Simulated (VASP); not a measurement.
**LuB2Rh3: single point with PBEsol**

LuB2Rh3:

```xyz
24
Lattice="7.1863 0.0000 0.0000 0.0000 7.1863 0.0000 0.0000 0.0000 7.1863" Properties=species:S:1:pos:R:3 pbc="T T T"
B     4.6504    6.4031    1.2408
B     6.1483    2.9657    2.5483
B     6.1905    7.0375    0.9300
B     0.6622    4.0046    7.0881
B     3.3077    2.1959    6.0656
B     6.8914    0.7051    6.6526
B     2.3450    6.0104    5.2733
B     4.6336    2.9923    7.2799
Lu    3.3827    2.5679    3.0815
Lu    6.6793    2.4444    4.9152
Lu    1.2495    7.0064    2.1585
Lu    5.6482    5.5949    4.9673
Rh    0.4739    6.0125    7.0136
Rh    3.6934    0.2422    4.6313
Rh    4.7589    1.0536    6.8299
Rh    1.7138    0.9120    6.3700
Rh    0.9485    3.7217    2.8234
Rh    3.2547    5.6412    2.8131
Rh    5.1290    4.4032    1.3706
Rh    2.4468    3.5754    0.4759
Rh    1.8422    4.0024    5.2633
Rh   -0.3385    2.4843    0.7211
Rh    3.2844    5.8363    7.0746
Rh    5.7341    0.7858    2.7248
```

| Quantity | Value |
| --- | --- |
| Program | VASP 6.6.1 |
| Task | single point |
| Functional | PBEsol |
| Potentials or basis | VASP PAW PBE potentials, release 64 (B, Lu, Rh_pv) |
| Cutoff | 520 eV |
| k mesh | 1 × 1 × 1 |
| Occupations | gaussian, width 0.1 eV |
| Spin | no spin polarisation |
| Dipole correction | no |
| Further INCAR settings | ALGO = Normal; EDIFF = 1e-06; NBANDS = 170 |

| Item | Value |
| --- | --- |
| Pressure | -5.7 GPa |
| Largest force | 4.270 eV/Å |

Forces on the atoms (eV/Å):
```
B   -0.731  1.120  0.916
B   -0.166  0.077  0.317
B    0.542 -0.257 -0.389
B   -1.109 -0.772 -0.681
B   -1.095  1.737 -0.624
B   -0.734  0.517  0.597
B   -0.247  0.176 -0.396
B   -0.703  0.582 -0.061
Lu   0.524  0.485  0.298
Lu  -0.013 -0.767 -0.017
Lu  -0.124  0.824  0.785
Lu  -0.191  0.967  0.057
Rh  -0.760 -1.202 -1.193
Rh  -0.255  0.136 -0.705
Rh   0.715 -1.976  0.593
Rh   1.142  0.680  0.233
Rh  -0.412  0.599 -1.052
Rh   0.502 -1.013  0.136
Rh   0.851 -0.488  0.513
Rh   1.928 -2.204  3.108
Rh   0.367  0.425 -1.020
Rh   0.896 -1.045 -1.064
Rh   0.079  1.637 -0.507
Rh  -1.006 -0.237  0.157
```

Stress tensor (GPa, compression positive):
```
-5.46 -0.86  5.19
-0.86 -7.63 -0.10
 5.19 -0.10 -3.97
```

Levels at points of the mesh, in eV from the Fermi level:
```csv
k point,band 150,band 151,band 152,band 153,band 154,band 155
"(0.00, 0.00, 0.00)",-0.36,-0.24,-0.05,0.05,0.21,0.38
```

Run time: 3.4 min on 1 thread of Intel(R) Xeon(R) Processor (Emerald Rapids), with other jobs on the host, peak memory 0.4 GiB.

Caveat: the k points lie up to 0.87 Å⁻¹ apart, too coarse for converged energies, forces and pressures; the PAW data sets were made with another functional, which shifts forces and pressure a little; spin-orbit coupling is left out, which moves the levels of the heavy elements.
